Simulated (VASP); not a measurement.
# Mg15NiH32 (a cell with a defect) in VASP: single point with HSE06

Aim: the single point of Mg15NiH32 (a cell with a defect) with HSE06.

Program: VASP 6.6.1. These are calculated values, not measurements. Logs are shortened: lines on timing, memory, paths and dates and some standing lists are left out, and cuts for length are marked.

**1. The cell of the first run**

The cell holds a defect, 48 atoms: a = 8.549 Å, b = 8.549 Å, c = 8.549 Å, α = 116.85°, β = 101.76°, γ = 110.14°.

**2. Single point, HSE06**

POSCAR

```
Mg15NiH32
1.0
   -4.4760315113      5.3936688775      4.8946452434
    4.4760315113     -5.3936688775      4.8946452434
    4.4760315113      5.3936688775     -4.8946452434
Mg Ni H
15 1 32
Direct
    0.2905000045      0.1202498709      0.6512179803
    0.2794934087      0.6264081616      0.1664455039
    0.7941011165      0.1262295084      0.1535326880
    0.7922094899      0.6231094588      0.6668044348
    0.4595911296      0.1276311925      0.3422015401
    0.4583816405      0.6164218808      0.8424671508
    0.9652172178      0.1270621701      0.8268736470
    0.9539044685      0.6184544571      0.3342049066
    0.2101746637      0.8780765655      0.8373130383
    0.7146619812      0.3711841008      0.8410194403
    0.7115647766      0.8748004370      0.3303544023
    0.0483804002      0.3824060872      0.6634286259
    0.0504682622      0.8879192373      0.1781000650
    0.5348025421      0.3700440910      0.1676958218
    0.5256973708      0.8561953904      0.6435411555
    0.1799695353      0.4083137443      0.3155285916
    0.1644428256      0.0830110018      0.8138621237
    0.1663720972      0.6024566738      0.3299762880
    0.6681542917      0.0854158685      0.3095730164
    0.6481606450      0.5626738571      0.8000356109
    0.0908769414      0.4057991711      0.9123541083
    0.0743724360      0.8970125102      0.4225095387
    0.6014504218      0.4018422966      0.4191245698
    0.5901308752      0.8855959308      0.9004371396
    0.2636004010      0.3449775187      0.6946981417
    0.2664226509      0.8427142763      0.1747468426
    0.7551286118      0.3397385535      0.1784264347
    0.7611621081      0.8409951667      0.6801215801
    0.4997323387      0.1591010965      0.5879125884
    0.4793579164      0.6586054467      0.0847762117
    1.0318841298      0.2136107420      0.1132744910
    0.9869369259      0.6691711756      0.5846145824
    0.0477368635      0.3538183420      0.4057433120
    0.0123578408      0.8381874590      0.9241227836
    0.5126127197      0.3303263118      0.9215931629
    0.5194235728      0.8373888386      0.4154700436
    0.2471836989      0.1525573470      0.3529271920
    0.2416447186      0.6594310791      0.8188066929
    0.7428608679      0.1495313085      0.8303498752
    0.7276758055      0.6499766354      0.3161867157
    0.4054858029      0.0953808920      0.0844555609
    0.3479656994      0.5422945525      0.5187835849
    0.9126779373      0.1013724797      0.5750098155
    0.9106744725      0.6001878824      0.0833151262
    0.3199959308      0.4193612112      0.2263891472
    0.3436224197      0.9246022021      0.6903943622
    0.8445653389      0.4204590207      0.6877418376
    0.8345135060      0.9157577856      0.1732697091
```

INCAR.step1

```
SYSTEM = Mg15NiH32
PREC = Accurate
ENCUT = 520
EDIFF = 1E-5
ISMEAR = 0
SIGMA = 0.01
LREAL = Auto
LASPH = .True.
NELM = 80
ALGO = Normal
ISIF = 2
LWAVE = .True.
LCHARG = .False.
GGA = PE
NBANDS = 66
LUSENCCL = .False.
```

INCAR.step2

```
SYSTEM = Mg15NiH32
PREC = Accurate
ENCUT = 520
EDIFF = 1E-6
ISMEAR = 0
SIGMA = 0.01
LREAL = Auto
LASPH = .True.
NELM = 80
ALGO = Normal
ISIF = 2
LWAVE = .False.
LCHARG = .False.
GGA = PE
LHFCALC = .True.
HFSCREEN = 0.2079
PRECFOCK = Fast
ISTART = 1
NBANDS = 66
LUSENCCL = .False.
```

KPOINTS

```
Automatic mesh
0
Gamma
  1 1 1
  0.25 0.25 0.25
```

Potentials or basis: VASP PAW PBE potentials, release 64 (Mg, Ni, H).

Run with:

```
cat potpaw_PBE.64/Mg/POTCAR potpaw_PBE.64/Ni/POTCAR potpaw_PBE.64/H/POTCAR > POTCAR
cp INCAR.step1 INCAR
mpirun -np 1 vasp_std > vasp.out
cp INCAR.step2 INCAR
mpirun -np 1 vasp_std > vasp.out
```

OUTCAR:

```text
SYSTEM = Mg15NiH32
   PREC = Accurate
   ENCUT = 520
   EDIFF = 1E-6
   ISMEAR = 0
   LREAL = Auto
   LASPH = .True.
   NELM = 80
   ISIF = 2
   GGA = PE
   LHFCALC = .True.
   HFSCREEN = 0.2079
   PRECFOCK = Fast
   ISTART = 1

 ion  position               nearest neighbor table
   1  0.291  0.120  0.651-  25 1.89  22 1.90  29 1.94  17 1.99  46 2.02  35 2.07  10 3.08   9 3.12
                             5 3.27  13 3.33   6 3.36   7 3.42   8 3.44  15 3.49  12 3.52  14 3.61
   2  0.279  0.626  0.166-  26 1.86  18 1.90  21 1.91  30 1.95  36 2.05  45 2.16  16 2.71  11 3.15
                            15 3.37   8 3.38   7 3.40   6 3.41   5 3.42  13 3.43  12 3.51  14 3.59
   3  0.794  0.126  0.154-  27 1.89  19 1.95  24 1.98  48 2.02  31 2.07  33 2.13  16 2.87  11 3.12
                             8 3.36   7 3.41   6 3.48  13 3.50  14 3.51   5 3.56  12 3.57  15 3.58
   4  0.792  0.623  0.667-  23 1.89  32 1.92  28 1.93  20 1.94  47 2.00  34 2.01   9 3.05  10 3.10
                             8 3.40   5 3.41   7 3.48  12 3.48   6 3.48  14 3.50  15 3.54  13 3.58
   5  0.460  0.128  0.342-  37 1.92  23 1.93  29 1.93  26 1.96  19 1.99  41 2.02  13 2.98  14 3.03
                             1 3.27   4 3.41   2 3.42  10 3.51  11 3.52   9 3.54   3 3.56
   6  0.458  0.616  0.842-  20 1.89  30 1.89  25 1.89  24 1.94  38 2.00  12 2.97  15 3.19   1 3.36
                             2 3.41  11 3.42   3 3.48   4 3.48  10 3.51   9 3.58
   7  0.965  0.127  0.827-  17 1.88  21 1.93  39 1.98  28 2.00  43 2.00  31 2.09  12 3.05  15 3.20
                            16 3.37   2 3.40   3 3.41   1 3.42  10 3.45   4 3.48   9 3.48  11 3.48
   8  0.954  0.618  0.334-  18 1.87  22 1.92  32 1.92  27 1.94  44 2.02  40 2.03  16 3.04  14 3.05
                            13 3.11   3 3.36   2 3.38   4 3.40   1 3.44  10 3.45  11 3.50   9 3.52
   9  0.210  0.878  0.837-  41 1.89  38 1.92  46 1.94  34 1.97  32 2.00  17 2.00   4 3.05   1 3.12
                            14 3.38  12 3.39  13 3.44  15 3.46   7 3.48   8 3.52   5 3.54   6 3.58
  10  0.715  0.371  0.841-  44 1.90  39 1.96  35 1.97  29 1.97  47 1.97  20 2.05   1 3.08   4 3.10
                             8 3.45   7 3.45  14 3.45  15 3.48  12 3.49   5 3.51   6 3.51  13 3.53
  11  0.712  0.875  0.330-  43 1.91  36 1.91  40 1.93  48 1.94  30 2.01  19 2.03   3 3.12   2 3.15
                            13 3.40   6 3.42  15 3.42  14 3.47  12 3.48   7 3.48   8 3.50   5 3.52
  12  0.048  0.382  0.663-  47 1.91  38 1.92  43 1.94  25 1.96  21 1.99  33 2.10   6 2.97   7 3.05
                             9 3.39   4 3.48  11 3.48  10 3.49   2 3.51   1 3.52   3 3.57
  13  0.050  0.888  0.178-  37 1.87  48 1.94  34 1.95  44 1.98  26 2.02  22 2.02   5 2.98   8 3.11
                             1 3.33  11 3.40   2 3.43   9 3.44   3 3.50  10 3.53   4 3.58
  14  0.535  0.370  0.168-  41 1.90  35 1.93  40 1.93  23 1.97  27 1.98  45 2.13   5 3.03   8 3.05
                             9 3.38  10 3.45  11 3.47   4 3.50   3 3.51   2 3.59   1 3.61
  15  0.526  0.856  0.644-  36 1.87  46 1.90  24 2.03  28 2.03  39 2.06  42 2.14   6 3.19   7 3.20
                            16 3.22   2 3.37  11 3.42   9 3.46  10 3.48   1 3.49   4 3.54   3 3.58
  16  0.180  0.408  0.316-  45 1.54  33 1.55  31 1.56  42 1.56  18 1.65   2 2.71   3 2.87   8 3.04
                            15 3.22   7 3.37
  17  0.164  0.083  0.814-   7 1.88   1 1.99   9 2.00
  18  0.166  0.602  0.330-  16 1.65   8 1.87   2 1.90
  19  0.668  0.085  0.310-   3 1.95   5 1.99  11 2.03
  20  0.648  0.563  0.800-   6 1.89   4 1.94  10 2.05
  21  0.091  0.406  0.912-   2 1.91   7 1.93  12 1.99
  22  0.074  0.897  0.423-   1 1.90   8 1.92  13 2.02
[... 12 lines left out ...]
  35  0.513  0.330  0.922-  14 1.93  10 1.97   1 2.07
  36  0.519  0.837  0.415-  15 1.87  11 1.91   2 2.05
  37  0.247  0.153  0.353-  13 1.87   5 1.92
  38  0.242  0.659  0.819-  12 1.92   9 1.92   6 2.00
  39  0.743  0.150  0.830-  10 1.96   7 1.98  15 2.06
  40  0.728  0.650  0.316-  11 1.93  14 1.93   8 2.03
  41  0.405  0.095  0.084-   9 1.89  14 1.90   5 2.02
  42  0.348  0.542  0.519-  16 1.56  15 2.14
  43  0.913  0.101  0.575-  11 1.91  12 1.94   7 2.00
  44  0.911  0.600  0.083-  10 1.90  13 1.98   8 2.02
  45  0.320  0.419  0.226-  16 1.54  14 2.13   2 2.16
  46  0.344  0.925  0.690-  15 1.90   9 1.94   1 2.02
  47  0.845  0.420  0.688-  12 1.91  10 1.97   4 2.00
  48  0.835  0.916  0.173-  13 1.94  11 1.94   3 2.02

  LATTYP: Found a body centered orthorhombic cell.
 ALAT       =     8.9520630226
 B/A-ratio  =     1.0935234104
 C/A-ratio  =     1.2050113731

  Lattice vectors:

 A1 = (  -4.4760315113,  -5.3936688775,   4.8946452434)
 A2 = (   4.4760315113,  -5.3936688775,  -4.8946452434)
 A3 = (   4.4760315113,   5.3936688775,   4.8946452434)

Analysis of symmetry for initial positions (statically):
=====================================================================
 Subroutine PRICEL returns:
 Original cell was already a primitive cell.

 Routine SETGRP: Setting up the symmetry group for a
 body centered orthorhombic supercell.

 Subroutine GETGRP returns: Found  1 space group operations
 (whereof  1 operations were pure point group operations)
 out of a pool of  8 trial point group operations.

[... 165 lines left out ...]
   number of dos      NEDOS =    301   number of ions     NIONS =     48
   total plane-waves  NPLWV = 262144
   dimension x,y,z NGX =    64 NGY =   64 NGZ =   64
   dimension x,y,z NGXF=   128 NGYF=  128 NGZF=  128
   ions per type =              15   1  32
   NGX,Y,Z   is equivalent  to a cutoff of  12.45, 12.45, 12.45 a.u.
   NGXF,Y,Z  is equivalent  to a cutoff of  24.89, 24.89, 24.89 a.u.
 SYSTEM =  Mg15NiH32
   PREC   = accura    normal or accurate (medium, high low for compatibility)
   ISTART =      1    job   : 0-new  1-cont  2-samecut
   ICHARG =      0    charge: 1-file 2-atom 10-const
   ISPIN  =      1    spin polarized calculation?
   LNONCOLLINEAR =      F non collinear calculations
   LSORBIT =      F    spin-orbit coupling
   LASPH  =      T    aspherical Exc in radial PAW
   ENCUT  =  520.0 eV  38.22 Ry    6.18 a.u.  15.90 15.90 15.90*2*pi/ulx,y,z
   NELM   =     80;   NELMIN=  2; NELMDL=  0     # of ELM steps
   EDIFF  = 0.1E-05   stopping-criterion for ELM
   LREAL  =      T    real-space projection
   EDIFFG = 0.1E-04   stopping-criterion for IOM
   NSW    =      0    number of steps for IOM
   IBRION =     -1    ionic relax: 0-MD 1-quasi-New 2-CG
   NFREE  =      0    steps in history (QN), initial steepest desc. (CG)
   ISIF   =      2    stress and relaxation
   ISYM   =      3    0-nonsym 1-usesym 2-fastsym
   POTIM  = 0.5000    time-step for ionic-motion
   TEBEG  =    0.0;   TEEND  =   0.0 temperature during run
   PSTRESS=    0.0 pullay stress
   NELECT =      72.0000    total number of electrons
   NUPDOWN=      -1.0000    fix difference up-down
   EMIN   =  10.00;   EMAX   =-10.00  energy-range for DOS
   EFERMI =   0.00;   METHOD = LEGACY
   ISMEAR =     0;   SIGMA  =   0.01  broadening in eV -4-tet -1-fermi 0-gaus
   EFERMI_NEDOS =   21; number of points for ismear=-14 and -15
   IALGO  =     38    algorithm
   IMIX   =      1    mixing-type and parameters
     AMIX     =   0.40;   BMIX     =  1.00
     AMIX_MAG =   1.60;   BMIX_MAG =  1.00
  volume/ion in A,a.u.               =       9.85        66.45
  Fermi-wavevector in a.u.,A,eV,Ry     =   0.874311  1.652209 10.400570  0.764420
  Thomas-Fermi vector in A             =   1.993825
   LORBIT       =      0    0 simple, 1 ext, 2 COOP (PROOUT), +10 PAW based schemes
   GGA     = PE    functional components
   LHFCALC =     T    Hartree Fock is set to
   PRECFOCK=fast      Normal, Fast or Accurate (Low or Medium for compatibility)
   ENCUT4O =  -1.0   cutoff for four orbital integrals eV
   NKREDX  =     1    reduce k-point grid by
   NKREDY  =     1    reduce k-point grid by
   NKREDZ  =     1    reduce k-point grid by
   AEXX    =    0.2500 exact exchange contribution
   HFSCREEN=    0.2079 screening length (either q_TF or 0.3 A-1)
   HFSCREENC=   0.2079 screening length for correlation (either q_TF or 0.3 A-1)
   ENCUTFOCK=  -1.0 apply spherical cutoff to Coloumb kernel
   IVDW    =     0    specifies the selected vdW correction
   LEPSILON=     F    determine dielectric tensor
   LRPA    =     F    only Hartree local field effects (RPA)
 non-spin polarized calculation
 Gauss-broadening in eV      SIGMA  =   0.01
  energy-cutoff  :      520.00
  volume of cell :      472.67
 maximum number of plane-waves:     12704
 NGX is ok and might be reduce to    64
  NGX = 36; NGY = 36; NGZ = 36

 number of electron      72.0000005 magnetization

 Free energy of the ion-electron system (eV)
  ---------------------------------------------------
  ext. energy  EPLUGINS =         0.00000000
  ---------------------------------------------------
  free energy    TOTEN  =      -163.68763545 eV

  energy without entropy =     -163.68763545  energy(sigma->0) =     -163.68763545

 E-fermi :   0.6504     XC(G=0):  -7.2135

 val. band max:        0.6031774270   @ k =   0.2500   0.2500   0.2500
 cond. band min:       2.8783060088   @ k =   0.2500   0.2500   0.2500
 fundamental gap:      2.2751285818
 Fermi energy:         0.6503756466

 k-point     1 :       0.2500    0.2500    0.2500
  band No.  band energies     occupation
      1      -7.4989      2.00000
      2      -7.2295      2.00000
      3      -7.1773      2.00000
      4      -7.1195      2.00000
      5      -5.4022      2.00000
      6      -4.9776      2.00000
[... 40 lines left out ...]
     47       6.0184      0.00000
     48       6.1053      0.00000
 [bands above 48 left out]

------------------------ aborting loop because EDIFF is reached ----------------------------------------

  FORCE on cell =-STRESS in cart. coord.  units (eV):
  Direction    XX          YY          ZZ          XY          YZ          ZX
  --------------------------------------------------------------------------------------
  -------------------------------------------------------------------------------------
  Total       -2.0286097     -3.0444436     -8.9228701     -2.3879373     -2.3562139     -0.1259028
  in kB       -6.8762307    -10.3195292    -30.2452043     -8.0942176     -7.9866872     -0.4267637
  external PRESSURE =     -15.8136547 kB  Pullay stress =       0.0000000 kB

 VOLUME and BASIS-vectors are now :
 -----------------------------------------------------------------------------
  energy-cutoff  :      520.00
  volume of cell :      472.67
      direct lattice vectors                 reciprocal lattice vectors
    -4.476031511  5.393668877  4.894645243     0.000000000  0.092701278  0.102152449
     4.476031511 -5.393668877  4.894645243     0.111706095  0.000000000  0.102152449
     4.476031511  5.393668877 -4.894645243     0.111706095  0.092701278  0.000000000

 POSITION                                       TOTAL-FORCE (eV/Angst)
 -----------------------------------------------------------------------------------
      2.15283      4.43073     -1.17701         0.012741      0.022693     -0.008775
      2.29782     -0.97339      3.61938         0.002220      0.018212      0.033060
     -2.30220      4.43038      3.75320         0.010879      0.032907     -0.034778
      2.22774      4.50859      3.66371         0.003658      0.017251     -0.013243
      0.04584      3.63620      1.19929         0.018612     -0.043662     -0.004497
      4.47830      3.69157      1.13720        -0.018981     -0.033277      0.008676
[... 40 lines left out ...]
      1.18004      5.99694      2.82559         0.005116      0.034253      0.027126
      1.13921      0.49635      7.71886         0.026235      0.041260      0.030318
 -----------------------------------------------------------------------------------
    total drift:                               -0.000913     -0.000028     -0.000777

  FREE ENERGIE OF THE ION-ELECTRON SYSTEM (eV)
  ---------------------------------------------------
  free  energy   TOTEN  =      -163.6876354482 eV

  energy  without entropy=     -163.6876354482  energy(sigma->0) =     -163.68763545
```

It took 2.8 min on 1 × NVIDIA H100 80GB with 1 thread of AMD EPYC 7R13 (Zen 3), shared host; peak memory 1.5 GiB.

What came out:

| Property | Result |
| --- | --- |
| Free energy | -163.6876 eV |
| Pressure | -1.6 GPa |
| Largest force | 0.534 eV/Å |
| Band gap on the k mesh | 2.28 eV |

Forces in eV/Å, atoms in the order of the input:
```
Mg   0.013  0.023 -0.009
Mg   0.002  0.018  0.033
Mg   0.011  0.033 -0.035
Mg   0.004  0.017 -0.013
Mg   0.019 -0.044 -0.004
Mg  -0.019 -0.033  0.009
Mg   0.004 -0.022 -0.012
Mg   0.037 -0.039  0.041
Mg   0.002 -0.016  0.011
Mg  -0.005 -0.033 -0.005
Mg   0.007 -0.031 -0.009
Mg  -0.007  0.017  0.010
Mg  -0.002  0.034  0.016
Mg   0.019  0.022 -0.009
Mg   0.009  0.042 -0.030
Ni  -0.264  0.432 -0.171
H    0.000 -0.031 -0.025
H    0.180 -0.340  0.181
H   -0.023 -0.016 -0.016
H    0.010 -0.032 -0.002
H    0.013  0.065 -0.016
H   -0.021  0.036  0.028
H    0.007  0.013 -0.006
H   -0.003  0.018 -0.011
H    0.016  0.015  0.012
H    0.011  0.055 -0.040
H   -0.009  0.068  0.024
H    0.008  0.035 -0.004
H    0.036 -0.036  0.018
H    0.008 -0.037  0.028
H   -0.071 -0.232 -0.129
H    0.015 -0.034  0.004
H    0.085 -0.025 -0.190
H   -0.028  0.033 -0.007
H   -0.008  0.041 -0.013
H   -0.009  0.045 -0.035
H   -0.147  0.056 -0.052
H   -0.024 -0.031 -0.003
H   -0.014 -0.048  0.048
H   -0.024 -0.038  0.010
H    0.008 -0.046  0.011
H    0.183  0.085  0.157
H    0.011 -0.026 -0.015
H   -0.005 -0.029 -0.029
H   -0.078 -0.081  0.193
H    0.011  0.024  0.000
H    0.005  0.034  0.027
H    0.026  0.041  0.030
```

Caveat: the k points lie up to 0.91 Å⁻¹ apart; the PAW data sets were made with another functional, which shifts forces and pressure a little. Spin polarisation is off, so any magnetic state and its effect on volume and gap are missing.
